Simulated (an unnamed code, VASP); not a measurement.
# Cross-check of TiFe between VASP and the unnamed code, part 2 of 2

One calculation is typed for both programs; each brings its own data sets and cutoff. How far apart do they land?  The cell comes out of the VASP series on this material, whose earlier steps may have relaxed, scaled or displaced it; both programs get it as it stands.

VASP 6.6.1 and the unnamed code.

So far: The structure; VASP: relaxation of cell and atoms, LDA.

**3. The unnamed code: relaxation of cell and atoms, LDA**

Level of this step: the unnamed code beside VASP: Kohn-Sham DFT, plane waves, LDA (unnamed code).

The unnamed code runs on its default PAW (the set named soft_2) files.

The same cell, functional (in two slightly different forms), mesh and smearing now go to the unnamed code, which takes its cutoff from its data sets.

Contents of input.yaml:

```yaml
crystal:
  lattice:
    - [2.8844943818, 0.0, 0.0]
    - [0.0, 2.8844943818, 0.0]
    - [0.0, 0.0, 2.8844943818]
  atoms:
    - { symbol: Fe, position: [0.0, 0.0, 0.0], spin: 3.0 }
    - { symbol: Ti, position: [0.5, 0.5, 0.5], spin: 1.0 }
hamiltonian:
  xc: lda
  pseudopotentials: { kind: paw }
magnetization:
  spin_polarized: true
kpoints:
  mp_grid: { grid: [16, 16, 16] }
scf:
  occupations: { method: methfessel_paxton, width: 0.15 }
relax:
  f_tol: 0.01
  max_steps: 60
  cell: { stress_tol: 0.05 }
output:
  forces: true
  stress: true
```

Command:

```
> dft run input.yaml --threads 4 --pin off --max-ram 9216MiB --backend cpu --events-out ev --progress --plain --runs-dir out
```

Numbers of over 12 decimals in the logs are rounded to 6 here.

What it wrote:

```text
Engine: dft, aarch64-unknown-linux-gnu
Pseudopotentials: kind: paw
Pseudopotential: Fe, paw, valence charge 16, recommended cutoff 420 eV (normal), Fe.paw
Pseudopotential: Ti, paw, valence charge 12, recommended cutoff 420 eV (normal), Ti.paw
Functional definition: SPW92
  exchange = slater_x
  correlation = pw_c
Crystal: 2 atoms, lattice volume = 24.000 Å³
Basis set: ecut = 420 eV, 461 PW (Γ)
Bands: 20, of which v1, the nominal top of the filled ones, is band 14 counted from 1 (13 counted from 0)
Symmetry: 48 space group operations
Space group: Pm-3m (ITA 221), of the structure as read, at distance tolerance 2.9e-5 Å
Magnetic group: BNS 221.92 (UNI 1594), of the structure as read, at distance tolerance 2.9e-5 Å
k-points: 165 of 4096
Non-local potential: Fe, projectors of the file, l = 0: 3, l = 1: 2, l = 2: 3, l = 3: 1
Non-local potential: Ti, projectors of the file, l = 0: 3, l = 1: 2, l = 2: 3, l = 3: 1
PAW form: soft (Blöchl's): semilocal exchange-correlation on the pseudo side does not see the compensation charge
PAW frozen core: Fe, regenerated for the run's functional, and the local potential with it (the file was generated under x = pbe(κ = 0.804, μ = 0.219515), c = pbe(β = 0.066725))
PAW frozen core: Ti, regenerated for the run's functional, and the local potential with it (the file was generated under x = pbe(κ = 0.804, μ = 0.219515), c = pbe(β = 0.066725))
PAW one-centre angular grid: Fe, 590 points (default); XC on 64 Gauss nodes
PAW one-centre angular grid: Ti, 590 points (default); XC on 64 Gauss nodes
Initial density: superposition of atomic densities (chi_scale 0.1, normalization cell)
Starting moments: Σ|m| = 4 μB on 2 of 2 sites
Initial wavefunctions: pseudopotential atomic-orbital guess
Functional: x = slater, c = lda
SCF iter   1: F=—  HF=-6869.397591 eV  |F-HF|=—  |Δ(HF+E_count)|=         —  Δρ=1.22e-1 (↑1.22e-1 ↓4.38e-2)  dr2=2.28e0  dr2_m=1.13e0  M=2.075 μB ∫|m|=2.210 μB  β_m=0.30  ethr=3.10e-3  ⟨swp⟩=4.2  Hψ=24113  notcnv=0
Mixer restart at iter 1: flushing history
preconditioner: auto → none  [metal: Δε(μ)=0.005 eV  Ē_g=6.249 eV  σ=0.150 eV  W_gap=0.02  n_scr=6 (ndim 8)  ℏωp=26.3 eV  f_vac=0.000  D(μ)=2.43/eV (n_scr^D=26)  sad-step TF]
SCF iter   2: F=—  HF=-6868.941076 eV  |F-HF|=—  |Δ(HF+E_count)|=   4.57e-1  Δρ=7.71e-2 (↑7.71e-2 ↓4.51e-2)  dr2=6.12e-1  dr2_m=7.37e-1  M=1.855 μB ∫|m|=2.127 μB  β_m=0.52  ethr=3.10e-3  ⟨swp⟩=2.4  Hψ=13024  notcnv=0  defer=218
SCF iter   3: F=—  HF=-6870.336702 eV  |F-HF|=—  |Δ(HF+E_count)|=    1.40e0  Δρ=8.02e-2 (↑8.02e-2 ↓4.01e-2)  dr2=1.16e0  dr2_m=5.67e-1  M=1.167 μB ∫|m|=2.006 μB  β_m=0.50  ethr=2.19e-3  ⟨swp⟩=3.2  Hψ=14248  notcnv=0  defer=218
SCF iter   4: F=—  HF=-6870.833520 eV  |F-HF|=—  |Δ(HF+E_count)|=   4.97e-1  Δρ=3.99e-2 (↑3.35e-2 ↓3.99e-2)  dr2=4.98e-2  dr2_m=2.83e-1  M=0.682 μB ∫|m|=1.903 μB  β_m=0.54  ethr=2.19e-3  ⟨swp⟩=2.9  Hψ=13417  notcnv=0  defer=267
SCF iter   5: F=—  HF=-6871.550587 eV  |F-HF|=—  |Δ(HF+E_count)|=         —  Δρ=9.20e-2 (↑9.20e-2 ↓8.57e-2)  dr2=9.84e-3  dr2_m=1.73e0  M=0.012 μB ∫|m|=0.440 μB  β_m=1.00  ethr=1.78e-4  ⟨swp⟩=2.2  Hψ=11352  notcnv=0  defer=268
Mixer restart at iter 5: flushing history
SCF iter   6: F=—  HF=-6871.362191 eV  |F-HF|=—  |Δ(HF+E_count)|=   1.88e-1  Δρ=2.79e-2 (↑3.71e-3 ↓2.79e-2)  dr2=2.04e-1  dr2_m=3.43e-2  M=0.013 μB ∫|m|=0.218 μB  β_m=0.68  ethr=1.79e-4  ⟨swp⟩=2.5  Hψ=13626  notcnv=0  defer=259
SCF iter   7: F=—  HF=-6871.486343 eV  |F-HF|=—  |Δ(HF+E_count)|=   1.24e-1  Δρ=5.08e-2 (↑5.08e-2 ↓3.01e-2)  dr2=1.34e0  dr2_m=2.39e-2  M=-0.001 μB ∫|m|=0.106 μB  β_m=0.34  ethr=1.79e-4  ⟨swp⟩=2.7  Hψ=15565  notcnv=0  defer=252  recentre
SCF iter   8: F=—  HF=-6871.347433 eV  |F-HF|=—  |Δ(HF+E_count)|=   1.39e-1  Δρ=1.61e-2 (↑4.59e-3 ↓1.61e-2)  dr2=2.95e-2  dr2_m=2.32e-2  M=0.007 μB ∫|m|=0.152 μB  β_m=0.19  ethr=1.79e-4  ⟨swp⟩=2.3  Hψ=15025  notcnv=0  defer=270
SCF iter   9: F=—  HF=-6871.343920 eV  |F-HF|=—  |Δ(HF+E_count)|=   3.51e-3  Δρ=7.83e-3 (↑7.27e-3 ↓7.83e-3)  dr2=5.54e-4  dr2_m=1.24e-2  M=0.003 μB ∫|m|=0.094 μB  β_m=0.47  ethr=1.05e-4  ⟨swp⟩=1.9  Hψ=9762  notcnv=0  defer=265
SCF iter  10: F=—  HF=-6871.344117 eV  |F-HF|=—  |Δ(HF+E_count)|=   1.97e-4  Δρ=2.66e-3 (↑2.66e-3 ↓1.57e-3)  dr2=2.51e-4  dr2_m=9.53e-4  M=-0.001 μB ∫|m|=0.028 μB  β_m=0.45  ethr=1.98e-6  ⟨swp⟩=2.1  Hψ=11378  notcnv=0  defer=265
SCF iter  11: F=—  HF=-6871.344238 eV  |F-HF|=—  |Δ(HF+E_count)|=   1.21e-4  Δρ=4.13e-4 (↑4.13e-4 ↓3.18e-4)  dr2=5.13e-6  dr2_m=2.57e-5  M=-0.000 μB ∫|m|=0.004 μB  β_m=0.71  ethr=8.96e-7  ⟨swp⟩=1.6  Hψ=8679  notcnv=0  defer=265
SCF iter  12: F=—  HF=-6871.341041 eV  |F-HF|=—  |Δ(HF+E_count)|=         —  Δρ=1.91e-4 (↑1.91e-4 ↓1.76e-4)  dr2=1.72e-5  dr2_m=8.27e-8  M=-0.000 μB ∫|m|=0.001 μB  β_m=0.71  ethr=1.83e-8  ⟨swp⟩=2.0  Hψ=9886  notcnv=0  defer=265
Mixer restart at iter 12: flushing history
iteration 12: the input's own smearing fills from here on; a Gaussian of 0.15 eV has filled iterations ahead of it
SCF iter  13: F=—  HF=-6871.341094 eV  |F-HF|=—  |Δ(HF+E_count)|=   5.31e-5  S|Δr|=    0.00e0  Δρ=1.01e-3 (↑9.81e-4 ↓1.01e-3)  dr2=9.54e-4  dr2_m=4.58e-8  M=0.000 μB ∫|m|=0.001 μB  β_m=0.39  ethr=1.83e-8  ⟨swp⟩=2.1  Hψ=11134  notcnv=0  defer=265  recentre
SCF iter  14: F=—  HF=-6871.341044 eV  |F-HF|=—  |Δ(HF+E_count)|=   5.05e-5  S|Δr|=    0.00e0  Δρ=3.37e-4 (↑3.37e-4 ↓3.09e-4)  dr2=1.01e-4  dr2_m=5.75e-8  M=0.000 μB ∫|m|=0.001 μB  β_m=0.28  ethr=1.83e-8  ⟨swp⟩=2.1  Hψ=11129  notcnv=0  defer=265
SCF iter  15: F=—  HF=-6871.341038 eV  |F-HF|=—  |Δ(HF+E_count)|=   5.85e-6  S|Δr|=    0.00e0  Δρ=3.96e-5 (↑3.96e-5 ↓3.31e-5)  dr2=3.39e-7  dr2_m=4.38e-8  M=0.000 μB ∫|m|=0.001 μB  β_m=0.43  ethr=1.83e-8  ⟨swp⟩=2.0  Hψ=8225  notcnv=0  defer=265
SCF iter  16: F=—  HF=-6871.341038 eV  |F-HF|=—  |Δ(HF+E_count)|=   8.18e-8  S|Δr|=    0.00e0  Δρ=1.23e-5 (↑7.95e-6 ↓1.23e-5)  dr2=4.50e-9  dr2_m=2.22e-8  M=0.000 μB ∫|m|=0.000 μB  β_m=0.71  ethr=3.57e-10  ⟨swp⟩=2.5  Hψ=21303  notcnv=0
SCF iter  17: F=—  HF=-6871.341038 eV  |F-HF|=—  |Δ(HF+E_count)|=   7.06e-9  S|Δr|=    0.00e0  Δρ=1.03e-5 (↑4.88e-6 ↓1.03e-5)  dr2=6.95e-9  dr2_m=1.19e-8  M=0.000 μB ∫|m|=0.000 μB  β_m=0.86  ethr=1.61e-11  ⟨swp⟩=3.0  Hψ=14261  notcnv=0
SCF iter  18: F=—  HF=-6871.341038 eV  |F-HF|=—  |Δ(HF+E_count)|=   6.18e-9  S|Δr|=    0.00e0  Δρ=2.51e-6 (↑2.51e-6 ↓2.04e-6)  dr2=4.54e-9  dr2_m=5.47e-11  M=0.000 μB ∫|m|=0.000 μB  β_m=0.91  ethr=1.61e-11  ⟨swp⟩=3.0  Hψ=15724  notcnv=0
SCF iter  19: F=-6871.341038 eV  HF=-6871.341038 eV  |F-HF|=1.82e-12  |Δ(HF+E_count)|=  2.33e-10  S|Δr|=    0.00e0  Δρ=1.40e-7 (↑1.04e-7 ↓1.40e-7)  dr2=5.27e-12  dr2_m=1.98e-12  M=0.000 μB ∫|m|=0.000 μB  ethr=1.61e-11  ⟨swp⟩=2.1  Hψ=12587  notcnv=0
WARN: the starting moments were not kept: the SCF closed with an absolute magnetisation of 5.2e-7 μB, where they sum to 4 μB in size (2 sites). That is at most 0.1 of that sum. Measured as dr2_m measures the in/out step, that magnetisation stands 1.7e-13 eV from none, at or under the dr2_threshold of 1.0e-7 eV: it is no larger than a step whose dr2_m would equal this threshold. The system may hold no moment; this SCF [...]
SCF 1 converged in 19 iterations: F = -6871.341038 eV  dr2 = 5.27e-12
  greatest PAW one-centre occupation: 1.001 electrons in one spin orbital (limit 2), on the Fe atom at site 0 (counted from 0), in its partial waves of l = 1
relax step   1: F+E_penalty+E_count = -6871.34103784 eV  Δ(F+E_penalty+E_count) = +0.000e0 eV  max|allowed force component| = 2.261e-29 eV/Å  Δτ_max = 0.0000 Å  P = +0.301 GPa  Ω = 24.000 Å³  (19 SCF iters, dr2 threshold 1.00e-7 eV, accepted)
[...]
relax step   2: F+E_penalty+E_count = -6871.34104275 eV  Δ(F+E_penalty+E_count) = -4.916e-6 eV  max|allowed force component| = 2.498e-29 eV/Å  Δτ_max = 0.0000 Å  P = +0.043 GPa  Ω = 24.027 Å³  energy of the carried Pulay correction = -2.412e-5 eV  (8 SCF iters, dr2 threshold 2.00e-7 eV, accepted)
[...]
relax step   3: F+E_penalty+E_count = -6871.34106167 eV  Δ(F+E_penalty+E_count) = -1.891e-5 eV  max|allowed force component| = 2.551e-29 eV/Å  Δτ_max = 0.0000 Å  P = +0.046 GPa  Ω = 24.027 Å³  stress off target by 4.56e-2 GPa  SCF on the basis re-selected at this cell (its energy is not comparable with the rows above)  (5 SCF iters)
basis re-selected at this cell: Δ(F+E_penalty+E_count) = -1.891e-5 eV, ΔP = +0.002 GPa vs the last step (what re-selecting the basis moved, of the pressure what is left beyond the Pulay correction that the steps carried, after the strain that the cell walked since its last selection, with what the two solves' SCF thresholds leave and, on support functions, any second-order correction that the steps lacked; it is no m [...]
SCF converged after 5 iterations
Stability not checked: this state was not tested for a lower state beside it, because cold or Methfessel-Paxton smearing, or corrected tetrahedra, fill the levels in a way that the test cannot read (fill_not_monotonic; see scf.lower_state_search)
Magnetization: -0.0000 μB (14.0000 up, 14.0000 down)
Absolute magnetization: 0.0000 μB (∫|ρ↑−ρ↓|, with the PAW one-centre terms)
Spin contamination: 0.0000 ħ² per cell (⟨S²⟩ above its minimum at these occupations)
Per-site moments (μB) at R_I (Å): [(-2.340888612601566e-6, 1.030830), (1.3813570055103384e-6, 1.030830)]
Free energy (F): -6871.341062 eV
Harris-Foulkes:  -6871.341062 eV  (|F-HF|=8.19e-12)
Internal energy: -6871.341957 eV  (E = F + TS)
E sigma→0 (E₀):  -6871.341285 eV
Entropy (-TS):   0.000895 eV (0.448 meV/atom)
Fermi energy:    18.570434 eV
--- Per-component energies (eV) ---
  E_band       = -305.394349
  E_kinetic    = 634.982054
  E_local      = -2807.694993  (includes V_loc(G=0)·N_el)
  E_nonlocal   = 228.994931
  E_hartree    = 1193.025395
  E_xc         = -217.676867
  E_vxc        = -278.313047  (∫ρ·V_xc dr)
  E_paw        = -2303.604385  (= ΣΔE_a)
  E_vpaw       = -469.414853  (= ΣTr[D̂ρ^β])
  E_aug_tail   = 0.000962  (compensation charges beyond the density's cutoff)
  E_ewald      = -3600.096539
  E_core_change = 0.727486  (= ΣΔE_core)
  E_smearing   = 0.000895  (= −TS)
  E_closure    = -0.000000  (closes the sum)
  Σ components = -6871.341062   (vs F -6871.341062, Δ=0.00e0)
--- Forces (eV/Å), atoms counted from 1 ---
  atom   1  Fe     0.00000000     0.00000000    -0.00000000
  atom   2  Ti    -0.00000000     0.00000000    -0.00000000
  max |Σ_I F_I| component: 5.00e-29 eV/Å
--- Stress (GPa, compression-positive) ---
        0.045598       0.000000      -0.000000
        0.000000       0.045598      -0.000000
       -0.000000      -0.000000       0.045598
  P = ⅓ Tr σ = 0.0456 GPa (0.456 kbar)
--- Relaxed structure (2 steps of the walk, 2 accepted, 1 SCFs on fresh bases) ---
  F+E_penalty+E_count = -6871.34106167 eV   max|allowed force component| = 2.551e-29 eV/Å   (the final SCF, on the basis selected at the relaxed cell)
  cell:  # Å, volume = 24.0269 Å³
    - [2.885576, 0, 0]
    - [0, 2.885576, 0.0]
    - [0.0, 0.0, 2.885576]
  atoms:
    - { symbol: Fe, position: [0.0, 0, 0] }
    - { symbol: Ti, position: [0.500000, 0.500000, 0.500000] }
```

The job ended after 9.4 s (4 threads of Arm Neoverse V2, shared host; peak memory 0.43 GiB; 34 s of CPU time).

**4. Differences**

Known differences besides the PAW data sets themselves: the two LDA forms differ slightly; both relaxations stop at a tolerance, which leaves soft axes loose, and VASP keeps its plane-wave basis; the data sets hold 28 valence electrons in the unnamed code (default PAW (the set named soft_2) files) and 20 in VASP; the cutoff is 420 eV in the unnamed code and 450 eV in VASP; the unnamed code makes its cores anew for this functional, VASP keeps those of its LDA data sets; the unnamed code adds a Pulay correction to the stress that steers its cell, VASP none. Total energies have different zeros and are not compared.

Both answers:

```
                                         quantity  unnamed  VASP  difference
                                      volume (Å³)   24.03  23.97     +0.22 %
edge a after relaxation, in the typed setting (Å)   2.886  2.884     +0.07 %
```

The walks stopped with 0.05 GPa left in the unnamed code and 0.03 GPa in VASP; each walk ends within a tolerance, so the volume difference is uncertain by about these residues over the bulk modulus, most in soft cells.

**5. Results**

```yaml
difference_in_volume_relaxation_of_cell_and_atoms_lda: 0.22 %
```

What this shows: The difference in volume is 0.22 % (relaxation of cell and atoms, LDA), within the 1.2 % picked in this series as the mark of a large difference, as far as the stopping tolerances let one tell. Differences of this kind measure data sets and numerical settings, not the functional's error against experiment.

[Lines on the potential files, build, host, timing and source positions are cut from VASP's logs without a mark.]

[Logs are printed without paths, hosts, clocks, repeated set-up lines and the standing remarks that a program may print on its own settings, such as how far it seeks lower states.]

[Hosts, paths, dates, database ids (printed as entryN), source tags and the programs' standing remarks are cut or masked in the printed files.]
